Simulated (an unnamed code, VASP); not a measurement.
**AlCo: VASP beside the unnamed code**

One calculation is typed for both programs; each brings its own data sets. How far apart do they land? The cell is taken from a series of runs on this material, whose earlier steps may have relaxed, scaled, displaced or heated it; both programs get it as it stands.

Program: the unnamed code. Level of theory: plane waves, with VASP 6.6.1 beside it; LDA. Results are calculated unless marked as measured.

## 1. Set-up

The structure is tetragonal, space group P4/mmm (No. 123). Conventional cell: a = 2.849 Å, b = 2.849 Å, c = 2.752 Å, α = 90.00°, β = 90.00°, γ = 90.00°. Al has 8 Co at 2.44 Å nearest. Nearest to Co lie 8 Al at 2.44 Å. Farther neighbours are not listed.

As a file:

```cif
data_structure
_symmetry_space_group_name_H-M 'P4/mmm'
_symmetry_Int_Tables_number 123
_cell_length_a 2.8492
_cell_length_b 2.8492
_cell_length_c 2.7523
_cell_angle_alpha 90.000
_cell_angle_beta 90.000
_cell_angle_gamma 90.000
_cell_volume 22.34
loop_
_atom_site_label
_atom_site_type_symbol
_atom_site_symmetry_multiplicity
_atom_site_Wyckoff_symbol
_atom_site_fract_x
_atom_site_fract_y
_atom_site_fract_z
_atom_site_occupancy
Al1 Al 1 a 0.00000 0.00000 0.00000 1
Co1 Co 1 d 0.50000 0.50000 0.50000 1
```

## 2. VASP: zone-centre phonons, LDA

Second derivatives magnify differences that forces hide, and they need a tight electronic threshold.

Lines of VASP's logs that name or quote its potential files are left out.

INCAR reads:

```
SYSTEM = AlCo
PREC = Accurate
ENCUT = 600
EDIFF = 1E-08
NELM = 120
ISMEAR = 1
SIGMA = 0.2
LREAL = .FALSE.
ALGO = Normal
GGA = CA
NBANDS = 12
LASPH = .TRUE.
LORBIT = 11
LWAVE = .FALSE.
LCHARG = .FALSE.
ISIF = 2
IBRION = 8
GGA_COMPAT = .FALSE.
KPAR = 2
```

POSCAR reads:

```
AlCo
1.0
    2.8492008774      0.0000000000      0.0000000000
    0.0000000000      2.8492008774      0.0000000000
    0.0000000000      0.0000000000      2.7523193638
Al Co
1 1
Direct
    0.0000000000      0.0000000000      0.0000000000
    0.5000000000      0.5000000000      0.5000000000
```

KPOINTS reads:

```
Automatic mesh
0
Gamma
16 16 16
0 0 0
```

The projector-augmented-wave data sets are Al and Co (LDA family, release 64).

On the command line:

```console
$ mpirun -np 2 vasp_std
```

Numbers of over 12 decimals in the logs are rounded to 6 here.

What it wrote:

```text
[banner, memory and clock lines left out]
running    2 mpi-ranks, on    1 nodes
 distrk:  each k-point on    1 cores,    2 groups
 distr:  one band on    1 cores,    1 groups

 POSCAR found type information on POSCAR AlCo
 POSCAR found :  2 types and       2 ions
 LDA part: xc-table for (Slater(with rela. corr.)+CA(PZ))
 , standard interpolation
 POSCAR, INCAR and KPOINTS ok, starting setup
 FFT: planning ... GRIDC
 FFT: planning ... GRID_SOFT
 FFT: planning ... GRID
 WAVECAR not read
 entering main loop
       N       E                     dE             d eps       ncg     rms          rms(c)
DAV:   1     0.393001515636E+02    0.39300E+02   -0.59138E+03  9792   0.121E+03
DAV:   2    -0.135523661634E+02   -0.52853E+02   -0.48676E+02  9924   0.192E+02
DAV:   3    -0.153140427847E+02   -0.17617E+01   -0.17432E+01 11864   0.417E+01
DAV:   4    -0.153400669821E+02   -0.26024E-01   -0.26015E-01 10856   0.451E+00
DAV:   5    -0.153408511353E+02   -0.78415E-03   -0.78414E-03 11940   0.865E-01    0.126E+01
DAV:   6    -0.177723073884E+02   -0.24315E+01   -0.57607E+01 10884   0.106E+02    0.169E+01
DAV:   7    -0.137435708358E+02    0.40287E+01   -0.27211E+01 10924   0.679E+01    0.195E+00
DAV:   8    -0.137050384719E+02    0.38532E-01   -0.19287E-01 10552   0.356E+00    0.112E+00
DAV:   9    -0.136909509274E+02    0.14088E-01   -0.19863E-02 13312   0.177E+00    0.306E-01
DAV:  10    -0.136904076048E+02    0.54332E-03   -0.44461E-04 11080   0.173E-01    0.134E-01
DAV:  11    -0.136903933829E+02    0.14222E-04   -0.14326E-05 11924   0.331E-02    0.853E-03
DAV:  12    -0.136903922133E+02    0.11696E-05   -0.10937E-06 11556   0.721E-03    0.570E-03
DAV:  13    -0.136903921533E+02    0.60085E-07   -0.16919E-07 11644   0.317E-03    0.145E-03
DAV:  14    -0.136903921513E+02    0.20084E-08   -0.54461E-09  6616   0.854E-04
   1 F= -.13690392E+02 E0= -.13690272E+02  d E =-.359546E-03
 Linear response reoptimize wavefunctions to high precision
DAV:   1    -0.136903921510E+02    0.21680E-09   -0.14972E-09  7256   0.333E-04
DAV:   2    -0.136903921510E+02   -0.67075E-11   -0.17047E-10  5504   0.161E-04
 Linear response DOF=           4
 Linear response progress:
  Degree of freedom:   1/  4
       N       E                     dE             d eps       ncg     rms          rms(c)
RMM:   1    -0.623377185837E-02   -0.62338E-02    0.23219E-03 38617   0.661E-01
RMM:   2    -0.589988995427E-02    0.33388E-03   -0.39819E-05 25363   0.245E-01    0.635E-02
RMM:   3    -0.587687539662E-02    0.23015E-04   -0.14394E-04 28258   0.932E-02    0.304E-02
RMM:   4    -0.594908260134E-02   -0.72207E-04   -0.49846E-05 28221   0.526E-02    0.614E-03
RMM:   5    -0.595383603541E-02   -0.47534E-05   -0.34878E-06 29018   0.131E-02    0.238E-03
RMM:   6    -0.595447684748E-02   -0.64081E-06   -0.19780E-07 26527   0.455E-03    0.143E-03
RMM:   7    -0.595454762759E-02   -0.70780E-07   -0.30349E-08 25846   0.264E-03    0.556E-04
RMM:   8    -0.595456351868E-02   -0.15891E-07   -0.12344E-08 31045   0.741E-04    0.297E-04
RMM:   9    -0.595474939727E-02   -0.18588E-06   -0.10789E-09 31558   0.190E-04    0.167E-05
RMM:  10    -0.595472978535E-02    0.19612E-07   -0.41593E-11 31436   0.460E-05    0.195E-05
RMM:  11    -0.595473800485E-02   -0.82195E-08   -0.36889E-12 30885   0.151E-05    0.404E-06
 first order change of Fermi-energy   0.88593E-04
 force on displaced ion       1 direction 1 :  -7.507   0.000   0.000
 Linear response progress:
  Degree of freedom:   2/  4
       N       E                     dE             d eps       ncg     rms          rms(c)
RMM:   1    -0.555516810956E-02   -0.55552E-02    0.24365E-04 21145   0.599E-01
RMM:   2    -0.528863880016E-02    0.26653E-03   -0.88511E-05 14367   0.208E-01    0.567E-02
RMM:   3    -0.527661905581E-02    0.12020E-04   -0.93092E-05 15678   0.761E-02    0.286E-02
RMM:   4    -0.534306872049E-02   -0.66450E-04   -0.40902E-05 15666   0.470E-02    0.551E-03
RMM:   5    -0.534659178639E-02   -0.35231E-05   -0.27059E-06 16120   0.116E-02    0.213E-03
RMM:   6    -0.534761296117E-02   -0.10212E-05   -0.10398E-07 16393   0.240E-03    0.535E-04
RMM:   7    -0.534777587327E-02   -0.16291E-06   -0.82449E-09 17064   0.589E-04    0.349E-04
RMM:   8    -0.534787969726E-02   -0.10382E-06   -0.95091E-10 16308   0.224E-04    0.146E-04
RMM:   9    -0.534794152597E-02   -0.61829E-07   -0.76701E-11 16595   0.113E-04    0.223E-05
RMM:  10    -0.534794686548E-02   -0.53395E-08   -0.18161E-10 17118   0.344E-05    0.202E-05
 first order change of Fermi-energy   0.99306E-04
 force on displaced ion       1 direction 3 :  -0.000   0.000  -7.486
 Linear response progress:
  Degree of freedom:   3/  4
       N       E                     dE             d eps       ncg     rms          rms(c)
RMM:   1    -0.169907352267E+00   -0.16991E+00   -0.10631E-01 26095   0.261E+00
RMM:   2    -0.169514687293E+00    0.39266E-03   -0.28052E-03 26145   0.557E-01    0.160E-01
RMM:   3    -0.169483354188E+00    0.31333E-04   -0.20297E-04 27586   0.116E-01    0.953E-02
RMM:   4    -0.169843548375E+00   -0.36019E-03   -0.17205E-04 29369   0.968E-02    0.748E-03
RMM:   5    -0.169823602079E+00    0.19946E-04   -0.55221E-06 30034   0.228E-02    0.477E-03
RMM:   6    -0.169816414359E+00    0.71877E-05   -0.43169E-07 26862   0.787E-03    0.348E-03
RMM:   7    -0.169797045509E+00    0.19369E-04   -0.99789E-08 27628   0.386E-03    0.338E-04
RMM:   8    -0.169794365949E+00    0.26796E-05   -0.15654E-08 31669   0.992E-04    0.105E-04
RMM:   9    -0.169793941639E+00    0.42431E-06   -0.21694E-09 30965   0.292E-04    0.280E-05
RMM:  10    -0.169793938134E+00    0.35050E-08   -0.66189E-10 32579   0.903E-05    0.133E-05
 first order change of Fermi-energy   0.12974E-02
 force on displaced ion       2 direction 1 :  -7.506   0.000   0.000
 Linear response progress:
  Degree of freedom:   4/  4
       N       E                     dE             d eps       ncg     rms          rms(c)
RMM:   1    -0.168680745515E+00   -0.16868E+00   -0.10413E-01 14550   0.261E+00
RMM:   2    -0.168614559434E+00    0.66186E-04   -0.28490E-03 14556   0.547E-01    0.163E-01
RMM:   3    -0.168514264150E+00    0.10030E-03   -0.19143E-04 15312   0.116E-01    0.977E-02
RMM:   4    -0.168826623445E+00   -0.31236E-03   -0.21917E-04 16201   0.111E-01    0.761E-03
RMM:   5    -0.168806944724E+00    0.19679E-04   -0.60630E-06 16525   0.260E-02    0.608E-03
RMM:   6    -0.168797179320E+00    0.97654E-05   -0.41673E-07 14715   0.777E-03    0.437E-03
RMM:   7    -0.168766900208E+00    0.30279E-04   -0.13656E-07 15176   0.432E-03    0.307E-04
RMM:   8    -0.168766176926E+00    0.72328E-06   -0.20149E-08 17318   0.106E-03    0.220E-04
RMM:   9    -0.168767638363E+00   -0.14614E-05   -0.43302E-09 16942   0.503E-04    0.498E-05
RMM:  10    -0.168767269040E+00    0.36932E-06   -0.74502E-10 17626   0.156E-04    0.153E-05
RMM:  11    -0.168767242583E+00    0.26457E-07   -0.57537E-10 17878   0.472E-05    0.284E-06
RMM:  12    -0.168767263569E+00   -0.20986E-07   -0.45978E-10 17681   0.243E-05    0.117E-06
RMM:  13    -0.168767261373E+00    0.21962E-08   -0.47627E-10 16288   0.172E-05    0.449E-07
 first order change of Fermi-energy   0.24519E-02
 force on displaced ion       2 direction 3 :  -0.000  -0.000  -7.486
 Linear response finished
```

Parts of OUTCAR (step 2):

```text
ion  position               nearest neighbor table
   1  0.000  0.000  0.000-   2 2.44   2 2.44   2 2.44   2 2.44   2 2.44   2 2.44   2 2.44   2 2.44

  LATTYP: Found a simple tetragonal cell.
 ALAT       =     2.8492008774
 C/A-ratio  =     0.9659969522

 Subroutine GETGRP returns: Found 16 space group operations
 (whereof 16 operations were pure point group operations)

The static configuration has the point symmetry D_4h.

 Found    405 irreducible k-points:

   k-points           NKPTS =    405   k-points in BZ     NKDIM =    405   number of bands    NBANDS=     12

   dimension x,y,z NGX =    24 NGY =   24 NGZ =   24
   dimension x,y,z NGXF=    48 NGYF=   48 NGZF=   48

   ENCUT  =  600.0 eV  44.10 Ry    6.64 a.u.   5.69  5.69  5.50*2*pi/ulx,y,z

   NELECT =      12.0000    total number of electrons

 k-points in reciprocal lattice and weights: Automatic mesh
   0.00000000  0.00000000  0.00000000       0.000
   0.06250000  0.00000000  0.00000000       0.001
   0.12500000  0.00000000  0.00000000       0.001
   0.18750000  0.00000000  0.00000000       0.001
   0.25000000  0.00000000  0.00000000       0.001
   0.31250000  0.00000000  0.00000000       0.001
   0.37500000  0.00000000  0.00000000       0.001
   0.43750000  0.00000000  0.00000000       0.001
   0.50000000  0.00000000  0.00000000       0.000
[...]
0.50000000  0.43750000  0.50000000       0.001
   0.50000000  0.50000000  0.50000000       0.000

 average (electrostatic) potential at core
       1 -67.0175       2 -77.2602

  Total       -0.9352566     -0.9352566      0.0418577      0.0000000     -0.0000000      0.0000000
  in kB      -67.0650731    -67.0650731      3.0015208      0.0000000     -0.0000000      0.0000000
  external PRESSURE =     -43.7095418 kB  Pullay stress =       0.0000000 kB

  energy-cutoff  :      600.00
  volume of cell :       22.34
      direct lattice vectors                 reciprocal lattice vectors
     2.849200877  0.000000000  0.000000000     0.350975604  0.000000000  0.000000000
     0.000000000  2.849200877  0.000000000     0.000000000  0.350975604  0.000000000
     0.000000000  0.000000000  2.752319364     0.000000000  0.000000000  0.363329929

 POSITION                                       TOTAL-FORCE (eV/Angst)
 -----------------------------------------------------------------------------------
      0.00000      0.00000      0.00000         0.000000      0.000000      0.000000
      1.42460      1.42460      1.37616         0.000000      0.000000      0.000000
 -----------------------------------------------------------------------------------
    total drift:                                0.000000     -0.000000     -0.000000

 Eigenvectors and eigenvalues of the dynamical matrix
 ----------------------------------------------------

   1 f  =    9.956396 THz    62.557879 2PiTHz  332.109609 cm-1    41.176325 meV
             X         Y         Z           dx          dy          dz
      0.000000  0.000000  0.000000     0.828232    0.000000   -0.000000
      1.424600  1.424600  1.376160    -0.560385    0.000000    0.000000

   2 f  =    9.956396 THz    62.557879 2PiTHz  332.109609 cm-1    41.176325 meV
             X         Y         Z           dx          dy          dz
      0.000000  0.000000  0.000000     0.000000   -0.828232    0.000000
      1.424600  1.424600  1.376160     0.000000    0.560385    0.000000

   3 f  =    9.942565 THz    62.470979 2PiTHz  331.648275 cm-1    41.119127 meV
             X         Y         Z           dx          dy          dz
      0.000000  0.000000  0.000000     0.000000   -0.000000   -0.828221
      1.424600  1.424600  1.376160    -0.000000   -0.000000    0.560401

   4 f/i=    0.000032 THz     0.000203 2PiTHz    0.001079 cm-1     0.000134 meV
             X         Y         Z           dx          dy          dz
      0.000000  0.000000  0.000000     0.000000    0.000000    0.560401
      1.424600  1.424600  1.376160     0.000000    0.000000    0.828221

   5 f/i=    0.000163 THz     0.001021 2PiTHz    0.005423 cm-1     0.000672 meV
             X         Y         Z           dx          dy          dz
      0.000000  0.000000  0.000000     0.377999    0.413700   -0.000000
      1.424600  1.424600  1.376160     0.558671    0.611437   -0.000000

   6 f/i=    0.000163 THz     0.001021 2PiTHz    0.005423 cm-1     0.000672 meV
             X         Y         Z           dx          dy          dz
      0.000000  0.000000  0.000000     0.413700   -0.377999    0.000000
      1.424600  1.424600  1.376160     0.611437   -0.558671    0.000000

 ELASTIC MODULI CONTR FROM IONIC RELAXATION (kBar)
 Direction    XX          YY          ZZ          XY          YZ          ZX
 --------------------------------------------------------------------------------
 XX           0.0000      0.0000      0.0000      0.0000      0.0000      0.0000
 YY           0.0000      0.0000      0.0000      0.0000      0.0000      0.0000
 ZZ           0.0000      0.0000      0.0000      0.0000      0.0000      0.0000
 XY           0.0000      0.0000      0.0000      0.0000      0.0000      0.0000
 YZ           0.0000      0.0000      0.0000      0.0000      0.0000      0.0000
 ZX           0.0000      0.0000      0.0000      0.0000      0.0000      0.0000
 --------------------------------------------------------------------------------
```

[end of part 1 of 2]

[Lines on the potential files, build, host, timing and source positions are cut from VASP's logs without a mark.]

[Logs are printed without paths, hosts, clocks, repeated set-up lines and the standing remarks that a program may print on its own settings, such as how far it seeks lower states.]

[Hosts, paths, dates, database ids (printed as entryN), source tags and the programs' standing remarks are cut or masked in the printed files.]

[VASP runs that did not converge can be left out without a line of their own.]
